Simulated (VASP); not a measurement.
# V4P4O19 (a cell with a defect) in VASP: notebook

Aim: see how the results for V4P4O19 (a cell with a defect) move with the level of theory and the settings. Levels: PBEsol, r2SCAN. Tasks: single point, relaxation of the atoms.

Program: VASP 6.6.1. These are calculated values, not measurements. Logs are shortened: lines on timing, memory, paths and dates and some standing lists are left out, and cuts for length are marked.

**1. The cell of the first run**

The cell holds a defect, 27 atoms: a = 7.231 Å, b = 7.011 Å, c = 7.268 Å, α = 90.00°, β = 116.42°, γ = 90.00°.

**2. Single point, PBEsol**

File INCAR:

```
ALGO     = Normal         # electronic algorithm
EDIFF    = 1E-6           # SCF threshold, eV
ENCUT    = 520            # plane-wave cutoff, eV
GGA      = PS             # functional
ISIF     = 2              # what is computed and relaxed
ISMEAR   = 0              # smearing method
LASPH    = T              # aspherical terms in the spheres
LCHARG   = F              # write CHGCAR
LREAL    = Auto         
LWAVE    = F              # write WAVECAR
NBANDS   = 112            # bands
NELECT   = 184.0        
NELM     = 100            # most SCF steps
PREC     = Accurate       # precision mode
SIGMA    = 0.01           # smearing width, eV
```

File KPOINTS:

```
k-points
0
Gamma
  1 1 1
```

File POSCAR:

```
V4P4O19
1.0
    7.2313533900      0.0000000000      0.0231586000
    0.0000000000      7.0112623600      0.0000000000
   -3.2540770200      0.0000000000      6.4985595900
V P O
4 4 19
Direct
    0.2007273779      0.7750476900      0.4518665281
    0.7120671882      0.2250759822      0.4532825457
    0.2003455184      0.2740932037      0.9570458135
    0.7184513808      0.7764791310      0.9750732249
    0.0048688331      0.8797253768      0.7560189491
    0.5732181078      0.3213802388      0.8251611411
   -0.0129761761      0.1464398659      0.2306457275
    0.5055353215      0.6125546334      0.2576767448
    0.1582044214      0.0151574624      0.9273173030
    0.6845875500      0.4903823875      0.9451735785
    0.8408450849      0.9973162411      0.5793077698
    0.3422396323      0.4967653100      0.0796134376
    0.8153178114      0.0222688838      0.0644003365
    0.1621959303      1.0153171792      0.3890785826
    0.6699023923      0.4822938878      0.4218394880
    0.4095326382      0.7185266496      0.3848222962
    0.9031428013      0.2639346842      0.3516330599
    0.0848268920      0.2845030403      0.1399810019
    0.6111481257      0.7525882427      0.1710562152
    0.1282656807      0.7584563118      0.6690818464
    0.6142229562      0.2352551804      0.6619085368
    0.4029507651      0.2279264619      0.8519570087
    0.9064991632      0.7507117079      0.8616864429
    0.0111443034      0.6727266133      0.2735055242
    0.5138772328      0.1502311697      0.2636453985
    0.0172707741      0.3479966672      0.7539753360
    0.5147014320      0.8145154716      0.7727347297
```

Potentials or basis: VASP PAW PBE potentials, release 64 (V_sv, P, O).

Started as:

```
$ cat potpaw_PBE.64/V_sv/POTCAR potpaw_PBE.64/P/POTCAR potpaw_PBE.64/O/POTCAR > POTCAR
$ mpirun -np 1 vasp_gam > vasp.out
```

OUTCAR:

```text
EDIFF = 1E-6
   ENCUT = 520
   GGA = PS
   ISIF = 2
   ISMEAR = 0
   LASPH = T
   LREAL = Auto
   NELECT = 184.0
   NELM = 100
   PREC = Accurate

 ion  position               nearest neighbor table
   1  0.201  0.775  0.452-  24 1.58  14 1.74  16 1.82  20 1.88  27 2.44
   2  0.712  0.225  0.453-  25 1.57  15 1.83  17 1.85  11 1.87  21 1.94
   3  0.200  0.274  0.957-  26 1.57   9 1.84  18 1.86  12 1.86  22 1.96
   4  0.718  0.776  0.975-  27 1.57  13 1.86  23 1.89  19 1.91  10 2.02  24 2.37
   5  0.005  0.880  0.756-  11 1.54  23 1.55  20 1.56   9 1.57
   6  0.573  0.321  0.825-  21 1.47  10 1.48  22 1.48
   7  0.987  0.146  0.231-  18 1.51  17 1.51  13 1.56  14 1.57
   8  0.506  0.613  0.258-  12 1.54  19 1.54  15 1.55  16 1.57
   9  0.158  0.015  0.927-   5 1.57   3 1.84
  10  0.685  0.490  0.945-   6 1.48   4 2.02
  11  0.841  0.997  0.579-   5 1.54   2 1.87
  12  0.342  0.497  0.080-   8 1.54   3 1.86
  13  0.815  0.022  0.064-   7 1.56   4 1.86
  14  0.162  0.015  0.389-   7 1.57   1 1.74
[... 8 lines left out ...]
  23  0.906  0.751  0.862-   5 1.55   4 1.89
  24  0.011  0.673  0.274-   1 1.58   4 2.37
  25  0.514  0.150  0.264-   2 1.57
  26  0.017  0.348  0.754-   3 1.57
  27  0.515  0.815  0.773-   4 1.57   1 2.44

  LATTYP: Found a simple monoclinic cell.
 ALAT       =     7.2313904729
 B/A-ratio  =     0.9695593657
 C/A-ratio  =     1.0050290020
 COS(beta)  =    -0.4448757112

  Lattice vectors:

 A1 = (   7.2313533900,   0.0000000000,   0.0231586000)
 A2 = (   0.0000000000,   7.0112623600,   0.0000000000)
 A3 = (  -3.2540770200,   0.0000000000,   6.4985595900)

Analysis of symmetry for initial positions (statically):
=====================================================================
 Subroutine PRICEL returns:
 Original cell was already a primitive cell.

 Routine SETGRP: Setting up the symmetry group for a
 simple monoclinic supercell.

 Subroutine GETGRP returns: Found  1 space group operations
 (whereof  1 operations were pure point group operations)
 out of a pool of  4 trial point group operations.

The static configuration has the point symmetry C_1 .

Analysis of symmetry for dynamics (positions and initial velocities):
=====================================================================
 Subroutine PRICEL returns:
 Original cell was already a primitive cell.

 Routine SETGRP: Setting up the symmetry group for a
 simple monoclinic supercell.

 Subroutine GETGRP returns: Found  1 space group operations
 (whereof  1 operations were pure point group operations)
 out of a pool of  4 trial point group operations.

The dynamic configuration has the point symmetry C_1 .

 Subroutine INISYM returns: Found  1 space group operations
 (whereof  1 operations are pure point group operations),
 and found     1 'primitive' translations

----------------------------------------------------------------------------------------

                                     Primitive cell

  volume of cell :     330.0113

  direct lattice vectors                    reciprocal lattice vectors
     7.231353390  0.000000000  0.023158600     0.138065295  0.000000000  0.069134567
     0.000000000  7.011262360  0.000000000     0.000000000  0.142627668  0.000000000
    -3.254077020  0.000000000  6.498559590    -0.000492017  0.000000000  0.153633882

  length of vectors
     7.231390473  7.011262360  7.267757150     0.154407299  0.142627668  0.153634670

  position of ions in fractional coordinates (direct lattice)
     0.200727378  0.775047690  0.451866528
     0.712067188  0.225075982  0.453282546
     0.200345518  0.274093204  0.957045814
     0.718451381  0.776479131  0.975073225
     0.004868833  0.879725377  0.756018949
     0.573218108  0.321380239  0.825161141
[... 19 lines left out ...]
     0.017270774  0.347996667  0.753975336
     0.514701432  0.814515472  0.772734730

  ion indices of the primitive-cell ions
   primitive index   ion index
                 1           1
                 2           2
                 3           3
                 4           4
                 5           5
                 6           6
[... 19 lines left out ...]
                26          26
                27          27

----------------------------------------------------------------------------------------

 KPOINTS: k-points

Automatic generation of k-mesh.
 Grid dimensions read from file:
 generate k-points for:    1    1    1

 Generating k-lattice:

  Cartesian coordinates                     Fractional coordinates (reciprocal lattice)
     0.138065295  0.000000000  0.069134567     1.000000000  0.000000000  0.000000000
     0.000000000  0.142627668  0.000000000     0.000000000  1.000000000  0.000000000
    -0.000492017  0.000000000  0.153633882     0.000000000  0.000000000  1.000000000

  Length of vectors
     0.154407299  0.142627668  0.153634670

  Shift w.r.t. Gamma in fractional coordinates (k-lattice)
     0.000000000  0.000000000  0.000000000

 Subroutine IBZKPT returns following result:
 ===========================================

 Found      1 irreducible k-points:

 Following reciprocal coordinates:
            Coordinates               Weight
  0.000000  0.000000  0.000000      1.000000
   k-points           NKPTS =      1   k-points in BZ     NKDIM =      1   number of bands    NBANDS=    112
   number of dos      NEDOS =    301   number of ions     NIONS =     27
   total plane-waves  NPLWV = 157464
   dimension x,y,z NGX =    54 NGY =   54 NGZ =   54
   dimension x,y,z NGXF=   108 NGYF=  108 NGZF=  108
   ions per type =               4   4  19
   NGX,Y,Z   is equivalent  to a cutoff of  12.41, 12.80, 12.35 a.u.
   NGXF,Y,Z  is equivalent  to a cutoff of  24.83, 25.61, 24.70 a.u.
 SYSTEM =  unknown system
   PREC   = accura    normal or accurate (medium, high low for compatibility)
   ISTART =      0    job   : 0-new  1-cont  2-samecut
   ICHARG =      2    charge: 1-file 2-atom 10-const
   ISPIN  =      1    spin polarized calculation?
   LNONCOLLINEAR =      F non collinear calculations
   LSORBIT =      F    spin-orbit coupling
   LASPH  =      T    aspherical Exc in radial PAW
   ENCUT  =  520.0 eV  38.22 Ry    6.18 a.u.  13.45 13.04 13.51*2*pi/ulx,y,z
   NELM   =    100;   NELMIN=  2; NELMDL= -5     # of ELM steps
   EDIFF  = 0.1E-05   stopping-criterion for ELM
   LREAL  =      T    real-space projection
   EDIFFG = 0.1E-04   stopping-criterion for IOM
   NSW    =      0    number of steps for IOM
   IBRION =     -1    ionic relax: 0-MD 1-quasi-New 2-CG
   NFREE  =      0    steps in history (QN), initial steepest desc. (CG)
   ISIF   =      2    stress and relaxation
   ISYM   =      2    0-nonsym 1-usesym 2-fastsym
   POTIM  = 0.5000    time-step for ionic-motion
   TEBEG  =    0.0;   TEEND  =   0.0 temperature during run
   PSTRESS=    0.0 pullay stress
   NELECT =     184.0000    total number of electrons
   NUPDOWN=      -1.0000    fix difference up-down
   EMIN   =  10.00;   EMAX   =-10.00  energy-range for DOS
   EFERMI =   0.00;   METHOD = LEGACY
   ISMEAR =     0;   SIGMA  =   0.01  broadening in eV -4-tet -1-fermi 0-gaus
   EFERMI_NEDOS =   21; number of points for ismear=-14 and -15
   IALGO  =     38    algorithm
   IMIX   =      4    mixing-type and parameters
     AMIX     =   0.40;   BMIX     =  1.00
     AMIX_MAG =   1.60;   BMIX_MAG =  1.00
  volume/ion in A,a.u.               =      12.22        82.48
  Fermi-wavevector in a.u.,A,eV,Ry     =   1.347425  2.546263 24.702103  1.815553
  Thomas-Fermi vector in A             =   2.475176
   LORBIT       =      0    0 simple, 1 ext, 2 COOP (PROOUT), +10 PAW based schemes
   GGA     = PS    functional components
   LHFCALC =     F    Hartree Fock is set to
   AEXX    =    0.0000 exact exchange contribution
   IVDW    =     0    specifies the selected vdW correction
   LEPSILON=     F    determine dielectric tensor
   LRPA    =     F    only Hartree local field effects (RPA)
 non-spin polarized calculation
 Gauss-broadening in eV      SIGMA  =   0.01
  energy-cutoff  :      520.00
  volume of cell :      330.01
 maximum number of plane-waves:      4449
 NGX is ok and might be reduce to    54
   NGX = 27   NGY = 27   NGZ = 27

 number of electron     183.9999995 magnetization

 Free energy of the ion-electron system (eV)
  ---------------------------------------------------
  ext. energy  EPLUGINS =         0.00000000
  ---------------------------------------------------
  free energy    TOTEN  =      -226.47265690 eV

  energy without entropy =     -226.47265690  energy(sigma->0) =     -226.47265690

 E-fermi :   1.2709     XC(G=0):  -9.8716

 val. band max:        1.0920500728   @ k =   0.0000   0.0000   0.0000
 cond. band min:       2.9706920370   @ k =   0.0000   0.0000   0.0000
 fundamental gap:      1.8786419643
 Fermi energy:         1.2709092262

 k-point     1 :       0.0000    0.0000    0.0000
  band No.  band energies     occupation
      1     -63.3211      2.00000
      2     -63.0817      2.00000
      3     -62.8391      2.00000
      4     -62.7934      2.00000
      5     -37.4174      2.00000
      6     -37.3148      2.00000
[... 96 lines left out ...]
    103       4.7943      0.00000
    104       4.8372      0.00000
 [bands above 104 left out]

------------------------ aborting loop because EDIFF is reached ----------------------------------------

  FORCE on cell =-STRESS in cart. coord.  units (eV):
  Direction    XX          YY          ZZ          XY          YZ          ZX
  --------------------------------------------------------------------------------------
  -------------------------------------------------------------------------------------
  Total      -16.4280413    -16.4669101    -16.5964657     -2.2428376     -1.6297315      2.3393608
  in kB      -79.7567721    -79.9454773    -80.5744589    -10.8887897     -7.9122108     11.3574016
  external PRESSURE =     -80.0922361 kB  Pullay stress =       0.0000000 kB

 VOLUME and BASIS-vectors are now :
 -----------------------------------------------------------------------------
  energy-cutoff  :      520.00
  volume of cell :      330.01
      direct lattice vectors                 reciprocal lattice vectors
     7.231353390  0.000000000  0.023158600     0.138065295  0.000000000  0.069134567
     0.000000000  7.011262360  0.000000000     0.000000000  0.142627668  0.000000000
    -3.254077020  0.000000000  6.498559590    -0.000492017  0.000000000  0.153633882

 POSITION                                       TOTAL-FORCE (eV/Angst)
 -----------------------------------------------------------------------------------
     -0.01888      5.43406      2.94113         0.276762      0.154122      0.417445
      3.67419      1.57807      2.96217         0.279545      0.169588      0.482152
     -1.66553      1.92174      6.22406         0.270734     -0.159658      0.497342
      2.02241      5.44410      6.35321         0.287645     -0.140241      0.481057
     -2.42494      6.16799      4.91315         0.004900     -0.044617     -0.008104
      1.46000      2.25328      5.37563         0.018246     -0.040565     -0.040794
[... 19 lines left out ...]
     -2.32860      2.43990      4.90015        -0.249577      0.183522     -0.492668
      1.20745      5.71078      5.03358        -0.290142      0.089880     -0.464894
 -----------------------------------------------------------------------------------
    total drift:                                0.001103      0.007244     -0.000121

  FREE ENERGIE OF THE ION-ELECTRON SYSTEM (eV)
  ---------------------------------------------------
  free  energy   TOTEN  =      -226.4726569024 eV

  energy  without entropy=     -226.4726569024  energy(sigma->0) =     -226.47265690
```

Run time: 1.7 min. Hardware: 1 thread of Intel Xeon Platinum 8488C (Sapphire Rapids), shared host; peak memory 0.37 GiB.

What came out:

```
Free energy   : -226.4727 eV
Largest force : 0.588 eV/Å
```

Forces on the atoms (eV/Å):
```
V    0.277  0.154  0.417
V    0.280  0.170  0.482
V    0.271 -0.160  0.497
V    0.288 -0.140  0.481
P    0.005 -0.045 -0.008
P    0.018 -0.041 -0.041
P    0.007  0.053 -0.004
P   -0.012  0.043 -0.002
O   -0.016 -0.020 -0.011
O   -0.020 -0.008 -0.021
O    0.012 -0.014  0.011
O    0.009  0.005  0.015
O    0.017  0.027  0.022
O   -0.027  0.067 -0.041
O   -0.013  0.019 -0.010
O    0.033 -0.020 -0.028
O    0.011 -0.019 -0.015
O   -0.018 -0.021  0.002
O   -0.009 -0.004  0.004
O   -0.023  0.011  0.012
O   -0.018  0.038  0.040
O    0.013  0.025  0.006
O    0.009  0.012 -0.013
O   -0.259 -0.223 -0.387
O   -0.295 -0.181 -0.452
O   -0.250  0.184 -0.493
O   -0.290  0.090 -0.465
```

Caveat: the k points lie up to 0.97 Å⁻¹ apart; the cell carries a net charge on a neutralising background, which shifts energy and pressure; the cell is charged against a uniform background, so pressure and absolute levels hang on convention; the PAW data sets were made with another functional, which shifts forces and pressure a little.

[end of part 1 of 2]
